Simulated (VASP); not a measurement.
# CdAu (P-6m2) in VASP: notebook

Runs on CdAu. Level: PBEsol. Tasks: single point.

All numbers are computed with VASP 6.6.1; they aren't measurements. Logs are shortened: lines on timing, memory, paths and dates and some standing lists are left out, and cuts for length are marked.

**1. The cell of the first run**

Symmetry: P-6m2, No. 187, hexagonal system. The conventional cell has a = 3.079 Å, b = 3.079 Å, c = 4.970 Å, α = 90.00°, β = 90.00°, γ = 120.00°. Cd (site symmetry -6m2) has 6 Au at 3.06 Å and 6 Cd at 3.08 Å within 4.0 Å. Au (site symmetry -6m2) has 6 Cd at 3.06 Å and 6 Au at 3.08 Å within 4.0 Å.

**2. Single point, PBEsol**

INCAR

```
SYSTEM = CdAu
ALGO = Fast
EDIFF = 1E-7
ENCUT = 520
GGA = PS
ISIF = 2
ISMEAR = 0
LASPH = .True.
LCHARG = .False.
LREAL = .False.
LWAVE = .False.
NBANDS = 18
NELM = 100
PREC = Accurate
SIGMA = 0.15
```

KPOINTS

```
k-points
0
Gamma
  18 18 10
  0 0 0
```

POSCAR

```
CdAu
1.0
    3.0793000000      0.0000000000      0.0000000000
   -1.5396500000      2.6667520259      0.0000000000
    0.0000000000      0.0000000000      4.9697000000
Cd Au
1 1
Direct
    0.0000000000      0.0000000000      0.0000000000
    0.3333333333      0.6666666667      0.5000000000
```

Potentials or basis: VASP PAW PBE potentials, release 64 (Cd, Au).

Run with:

```bash
$ cat potpaw_PBE.64/Cd/POTCAR potpaw_PBE.64/Au/POTCAR > POTCAR
$ mpirun -np 1 vasp_std > vasp.out
```

OUTCAR:

```text
SYSTEM = CdAu
   EDIFF = 1E-7
   ENCUT = 520
   GGA = PS
   ISIF = 2
   ISMEAR = 0
   LASPH = .True.
   LREAL = .False.
   NELM = 100
   PREC = Accurate

 ion  position               nearest neighbor table
   1  0.000  0.000  0.000-   2 3.06   2 3.06   2 3.06   2 3.06   2 3.06   2 3.06
   2  0.333  0.667  0.500-   1 3.06   1 3.06   1 3.06   1 3.06   1 3.06   1 3.06

  LATTYP: Found a hexagonal cell.
 ALAT       =     3.0793000000
 C/A-ratio  =     1.6139057578

  Lattice vectors:

 A1 = (   3.0793000000,   0.0000000000,   0.0000000000)
 A2 = (  -1.5396500000,   2.6667520259,   0.0000000000)
 A3 = (   0.0000000000,   0.0000000000,   4.9697000000)

Analysis of symmetry for initial positions (statically):
=====================================================================
 Subroutine PRICEL returns:
 Original cell was already a primitive cell.

 Routine SETGRP: Setting up the symmetry group for a
 hexagonal supercell.

 Subroutine GETGRP returns: Found 12 space group operations
 (whereof 12 operations were pure point group operations)
 out of a pool of 24 trial point group operations.

The static configuration has the point symmetry D_3h.

Analysis of symmetry for dynamics (positions and initial velocities):
=====================================================================
 Subroutine PRICEL returns:
 Original cell was already a primitive cell.

 Routine SETGRP: Setting up the symmetry group for a
 hexagonal supercell.

 Subroutine GETGRP returns: Found 12 space group operations
 (whereof 12 operations were pure point group operations)
 out of a pool of 24 trial point group operations.

The dynamic configuration has the point symmetry D_3h.

 Subroutine INISYM returns: Found 12 space group operations
 (whereof 12 operations are pure point group operations),
 and found     1 'primitive' translations

----------------------------------------------------------------------------------------

                                     Primitive cell

  volume of cell :      40.8098

  direct lattice vectors                    reciprocal lattice vectors
     3.079300000  0.000000000  0.000000000     0.324749131  0.187493998  0.000000000
    -1.539650000  2.666752026  0.000000000     0.000000000  0.374987997  0.000000000
     0.000000000  0.000000000  4.969700000     0.000000000  0.000000000  0.201219390

  length of vectors
     3.079300000  3.079300000  4.969700000     0.374987997  0.374987997  0.201219390

  position of ions in fractional coordinates (direct lattice)
     0.000000000  0.000000000  0.000000000
     0.333333333  0.666666667  0.500000000

  ion indices of the primitive-cell ions
   primitive index   ion index
                 1           1
                 2           2

----------------------------------------------------------------------------------------

 KPOINTS: k-points

Automatic generation of k-mesh.
 Grid dimensions read from file:
 generate k-points for:   18   18   10

 Generating k-lattice:

  Cartesian coordinates                     Fractional coordinates (reciprocal lattice)
     0.018041618  0.010416333  0.000000000     0.055555556  0.000000000  0.000000000
     0.000000000  0.020832666  0.000000000     0.000000000  0.055555556  0.000000000
     0.000000000  0.000000000  0.020121939     0.000000000  0.000000000  0.100000000

  Length of vectors
     0.020832666  0.020832666  0.020121939

  Shift w.r.t. Gamma in fractional coordinates (k-lattice)
     0.000000000  0.000000000  0.000000000

 Subroutine IBZKPT returns following result:
 ===========================================

 Found    222 irreducible k-points:

 Following reciprocal coordinates:
            Coordinates               Weight
  0.000000  0.000000  0.000000      1.000000
  0.055556 -0.000000  0.000000      6.000000
  0.111111 -0.000000  0.000000      6.000000
  0.166667 -0.000000  0.000000      6.000000
  0.222222 -0.000000  0.000000      6.000000
  0.277778  0.000000  0.000000      6.000000
[... 16 lines left out ...]
  0.333333  0.111111  0.000000     12.000000
  0.388889  0.111111  0.000000     12.000000
 [... further k-points ...]
   k-points           NKPTS =    222   k-points in BZ     NKDIM =    222   number of bands    NBANDS=     18
   number of dos      NEDOS =    301   number of ions     NIONS =      2
   total plane-waves  NPLWV =  23040
   dimension x,y,z NGX =    24 NGY =   24 NGZ =   40
   dimension x,y,z NGXF=    48 NGYF=   48 NGZF=   80
   ions per type =               1   1
   NGX,Y,Z   is equivalent  to a cutoff of  12.96, 12.96, 13.38 a.u.
   NGXF,Y,Z  is equivalent  to a cutoff of  25.91, 25.91, 26.76 a.u.
 SYSTEM =  CdAu
   PREC   = accura    normal or accurate (medium, high low for compatibility)
   ISTART =      0    job   : 0-new  1-cont  2-samecut
   ICHARG =      2    charge: 1-file 2-atom 10-const
   ISPIN  =      1    spin polarized calculation?
   LNONCOLLINEAR =      F non collinear calculations
   LSORBIT =      F    spin-orbit coupling
   LASPH  =      T    aspherical Exc in radial PAW
   ENCUT  =  520.0 eV  38.22 Ry    6.18 a.u.   5.73  5.73  9.24*2*pi/ulx,y,z
   NELM   =    100;   NELMIN=  2; NELMDL= -5     # of ELM steps
   EDIFF  = 0.1E-06   stopping-criterion for ELM
   LREAL  =      F    real-space projection
   EDIFFG = 0.1E-05   stopping-criterion for IOM
   NSW    =      0    number of steps for IOM
   IBRION =     -1    ionic relax: 0-MD 1-quasi-New 2-CG
   NFREE  =      0    steps in history (QN), initial steepest desc. (CG)
   ISIF   =      2    stress and relaxation
   ISYM   =      2    0-nonsym 1-usesym 2-fastsym
   POTIM  = 0.5000    time-step for ionic-motion
   TEBEG  =    0.0;   TEEND  =   0.0 temperature during run
   PSTRESS=    0.0 pullay stress
   NELECT =      23.0000    total number of electrons
   NUPDOWN=      -1.0000    fix difference up-down
   EMIN   =  10.00;   EMAX   =-10.00  energy-range for DOS
   EFERMI =   0.00;   METHOD = LEGACY
   ISMEAR =     0;   SIGMA  =   0.15  broadening in eV -4-tet -1-fermi 0-gaus
   EFERMI_NEDOS =   21; number of points for ismear=-14 and -15
   IALGO  =     68    algorithm
   IMIX   =      4    mixing-type and parameters
     AMIX     =   0.40;   BMIX     =  1.00
     AMIX_MAG =   1.60;   BMIX_MAG =  1.00
  volume/ion in A,a.u.               =      20.40       137.70
  Fermi-wavevector in a.u.,A,eV,Ry     =   1.352267  2.555414 24.879974  1.828627
  Thomas-Fermi vector in A             =   2.479620
   LORBIT       =      0    0 simple, 1 ext, 2 COOP (PROOUT), +10 PAW based schemes
   GGA     = PS    functional components
   LHFCALC =     F    Hartree Fock is set to
   AEXX    =    0.0000 exact exchange contribution
   IVDW    =     0    specifies the selected vdW correction
   LEPSILON=     F    determine dielectric tensor
   LRPA    =     F    only Hartree local field effects (RPA)
 non-spin polarized calculation
 RMM-DIIS sequential band-by-band and
 Gauss-broadening in eV      SIGMA  =   0.15
  energy-cutoff  :      520.00
  volume of cell :       40.81
 maximum number of plane-waves:      1124
 NGX is ok and might be reduce to    24
   NGX = 11   NGY = 11   NGZ = 19

 number of electron      23.0000006 magnetization

 Free energy of the ion-electron system (eV)
  ---------------------------------------------------
  ext. energy  EPLUGINS =         0.00000000
  ---------------------------------------------------
  free energy    TOTEN  =        -5.19147114 eV

  energy without entropy =       -5.18096604  energy(sigma->0) =       -5.18621859

 E-fermi :   4.8788     XC(G=0): -11.6820

 val. band max:        4.8607780920   @ k =   0.3333   0.2778   0.2000
 cond. band min:       4.8879097232   @ k =   0.3889   0.2222   0.0000
 fundamental gap:      0.0271316312
 Fermi energy:         4.8787577550

 k-point     1 :       0.0000    0.0000    0.0000
  band No.  band energies     occupation
      1      -4.3503      2.00000
      2      -3.9548      2.00000
      3      -3.9548      2.00000
      4      -3.8823      2.00000
      5      -3.4144      2.00000
      6      -3.4143      2.00000
[... 10 lines left out ...]
     17      20.5346      0.00000
     18      20.6192      0.00000

 k-point     2 :       0.0556   -0.0000    0.0000
  band No.  band energies     occupation
      1      -4.3244      2.00000
      2      -3.9691      2.00000
      3      -3.9311      2.00000
      4      -3.8064      2.00000
      5      -3.4387      2.00000
      6      -3.4198      2.00000
[... 10 lines left out ...]
     17      20.7043      0.00000
     18      20.7684      0.00000

 k-point     3 :       0.1111   -0.0000    0.0000
  band No.  band energies     occupation
      1      -4.2621      2.00000
      2      -4.0024      2.00000
      3      -3.8624      2.00000
      4      -3.5766      2.00000
      5      -3.5076      2.00000
      6      -3.4356      2.00000
[... 10 lines left out ...]
     17      20.9083      0.00000
     18      21.1457      0.00000

 k-point     4 :       0.1667   -0.0000    0.0000
  band No.  band energies     occupation
      1      -4.2176      2.00000
      2      -4.0126      2.00000
      3      -3.7552      2.00000
      4      -3.6102      2.00000
      5      -3.4597      2.00000
      6      -3.1922      2.00000
[... 10 lines left out ...]
     17      20.0122      0.00000
     18      20.6296      0.00000

 k-point     5 :       0.2222   -0.0000    0.0000
  band No.  band energies     occupation
      1      -4.2567      2.00000
      2      -3.9414      2.00000
      3      -3.7314      2.00000
      4      -3.6205      2.00000
      5      -3.4891      2.00000
      6      -2.6661      2.00000
[... 10 lines left out ...]
     17      18.5750      0.00000
     18      18.8281      0.00000

 k-point     6 :       0.2778    0.0000    0.0000
  band No.  band energies     occupation
      1      -4.3372      2.00000
      2      -3.8552      2.00000
      3      -3.8352      2.00000
      4      -3.5203      2.00000
      5      -3.4729      2.00000
      6      -2.0295      2.00000
[... 10 lines left out ...]
     17      17.1831      0.00000
     18      18.4598      0.00000

 k-point     7 :       0.3333   -0.0000    0.0000
  band No.  band energies     occupation
      1      -4.4200      2.00000
      2      -3.9670      2.00000
      3      -3.7346      2.00000
      4      -3.5494      2.00000
      5      -3.3299      2.00000
      6      -1.3562      2.00000
[... 10 lines left out ...]
     17      15.8623      0.00000
     18      18.4101      0.00000

 k-point     8 :       0.3889    0.0000    0.0000
  band No.  band energies     occupation
      1      -4.4887      2.00000
      2      -4.0551      2.00000
      3      -3.6556      2.00000
      4      -3.5731      2.00000
      5      -3.2100      2.00000
      6      -0.8296      2.00000
[... 10 lines left out ...]
     17      14.6555      0.00000
     18      18.3828      0.00000
[... 229 lines left out ...]
     17      20.1162      0.00000
     18      20.7144      0.00000

 k-point    20 :       0.1667    0.1111    0.0000
  band No.  band energies     occupation
      1      -4.1563      2.00000
      2      -4.0092      2.00000
      3      -3.7616      2.00000
      4      -3.6227      2.00000
      5      -3.5181      2.00000
      6      -2.4059      2.00000
[... 10 lines left out ...]
     17      18.8527      0.00000
     18      19.6844      0.00000

 k-point    21 :       0.2222    0.1111    0.0000
  band No.  band energies     occupation
      1      -4.2379      2.00000
      2      -3.8882      2.00000
      3      -3.8681      2.00000
      4      -3.5572      2.00000
      5      -3.5072      2.00000
      6      -1.7650      2.00000
[... 10 lines left out ...]
     17      17.2695      0.00000
     18      18.9612      0.00000

 k-point    22 :       0.2778    0.1111    0.0000
  band No.  band energies     occupation
      1      -4.3174      2.00000
      2      -3.9647      2.00000
      3      -3.7701      2.00000
      4      -3.5937      2.00000
      5      -3.3991      2.00000
      6      -1.0864      2.00000
[... 10 lines left out ...]
     17      15.9773      0.00000
     18      18.4205      0.00000

 k-point    23 :       0.3333    0.1111    0.0000
  band No.  band energies     occupation
      1      -4.3825      2.00000
      2      -4.0412      2.00000
      3      -3.6728      2.00000
      4      -3.6232      2.00000
      5      -3.3106      2.00000
      6      -0.5603      2.00000
[... 10 lines left out ...]
     17      14.7673      0.00000
     18      18.0396      0.00000

 k-point    24 :       0.3889    0.1111    0.0000
  band No.  band energies     occupation
      1      -4.4250      2.00000
      2      -4.0901      2.00000
      3      -3.6423      2.00000
      4      -3.6097      2.00000
      5      -3.2520      2.00000
      6      -0.3824      2.00000
[... 10 lines left out ...]
     17      13.7668      0.00000
     18      17.8259      0.00000

 [... further k-points ...]

------------------------ aborting loop because EDIFF is reached ----------------------------------------

  FORCE on cell =-STRESS in cart. coord.  units (eV):
  Direction    XX          YY          ZZ          XY          YZ          ZX
  --------------------------------------------------------------------------------------
  -------------------------------------------------------------------------------------
  Total       -2.1300598     -2.1300598     -3.0456215     -0.0000000      0.0000000      0.0000000
  in kB      -83.6252783    -83.6252783   -119.5698561     -0.0000000      0.0000000      0.0000000
  external PRESSURE =     -95.6068043 kB  Pullay stress =       0.0000000 kB

 VOLUME and BASIS-vectors are now :
 -----------------------------------------------------------------------------
  energy-cutoff  :      520.00
  volume of cell :       40.81
      direct lattice vectors                 reciprocal lattice vectors
     3.079300000  0.000000000  0.000000000     0.324749131  0.187493998  0.000000000
    -1.539650000  2.666752026  0.000000000     0.000000000  0.374987997  0.000000000
     0.000000000  0.000000000  4.969700000     0.000000000  0.000000000  0.201219390

 POSITION                                       TOTAL-FORCE (eV/Angst)
 -----------------------------------------------------------------------------------
      0.00000      0.00000      0.00000        -0.000000      0.000000      0.000000
     -0.00000      1.77783      2.48485         0.000000     -0.000000      0.000000
 -----------------------------------------------------------------------------------
    total drift:                                0.000000     -0.000000     -0.000000

  FREE ENERGIE OF THE ION-ELECTRON SYSTEM (eV)
  ---------------------------------------------------
  free  energy   TOTEN  =        -5.1914711415 eV

  energy  without entropy=       -5.1809660440  energy(sigma->0) =       -5.18621859
```

It took 81 s on 1 thread of Intel Xeon Platinum 8124M at 3.00GHz (Skylake/Cascade Lake), shared host; peak memory 0.29 GiB.

What came out:

```yaml
Free_energy: -5.1915 eV
Pressure: -9.6 GPa
Band_gap_on_the_k_mesh: zero (an odd number of electrons rules out a gap without spin polarisation)
```

Stress tensor (GPa, compression positive):
```
 -8.36   0.00   0.00
  0.00  -8.36   0.00
  0.00   0.00 -11.96
```

Caveat: the cell stands under tension; the PAW data sets were made with another functional, which shifts forces and pressure a little; spin-orbit coupling is left out, which moves the levels of the heavy elements.

**3. Single point, PBEsol**

This run uses another cell than the first one, of 20.56 Å³/atom.

INCAR

```
SYSTEM = CdAu
PREC = Accurate
ENCUT = 520
EDIFF = 1E-6
ISMEAR = 0
SIGMA = 0.15
LREAL = .False.
LASPH = .True.
NELM = 100
ALGO = Fast
ISIF = 2
LWAVE = .False.
LCHARG = .True.
GGA = PS
LELF = .True.
LVHAR = .True.
NBANDS = 18
```

KPOINTS

```
Automatic mesh
0
Gamma
  18 18 10
  0 0 0
```

POSCAR

```
CdAu
1.0
    3.1298000000      0.0000000000      0.0000000000
   -1.5649000000      2.7104863088      0.0000000000
    0.0000000000      0.0000000000      4.8470000000
Cd Au
1 1
Direct
    0.0000000000      0.0000000000      0.0000000000
    0.3333333333      0.6666666667      0.5000000000
```

Potentials or basis: VASP PAW PBE potentials, release 64 (Cd, Au).

Run with:

```bash
$ cat potpaw_PBE.64/Cd/POTCAR potpaw_PBE.64/Au/POTCAR > POTCAR
$ mpirun -np 1 vasp_std > vasp.out
```

It took 61 s on 1 thread of Intel Xeon Platinum 8124M at 3.00GHz (Skylake/Cascade Lake), shared host; peak memory 0.29 GiB.

Results (log left out):

```
Free energy            : -5.1971 eV
Pressure               : -9.7 GPa
Band gap on the k mesh : zero (an odd number of electrons rules out a gap without spin polarisation)
```

Stress tensor (GPa, compression positive):
```
 -8.66   0.00   0.00
  0.00  -8.66   0.00
  0.00   0.00 -11.74
```

Levels at points of the mesh, in eV from the Fermi level:
```csv
k point,band 8,band 9,band 10,band 11,band 12,band 13,band 14,band 15,band 16,band 17
"(0.00, 0.00, 0.00)",-3.92,-3.92,-3.07,-3.07,-1.09,1.20,13.47,13.59,13.59,15.47
"(0.50, 0.00, 0.00)",-4.31,-3.23,-2.26,-1.87,-0.33,4.64,5.05,5.63,7.51,8.56
"(0.00, 0.00, 0.50)",-4.39,-3.86,-3.86,-3.09,-3.09,8.93,9.65,13.70,13.85,14.10
"(0.50, 0.00, 0.50)",-3.48,-3.39,-2.26,-1.17,-0.12,1.46,1.58,9.94,10.70,11.82
```

Caveat: the cell stands under tension; the PAW data sets were made with another functional, which shifts forces and pressure a little; spin-orbit coupling is left out, which moves the levels of the heavy elements.
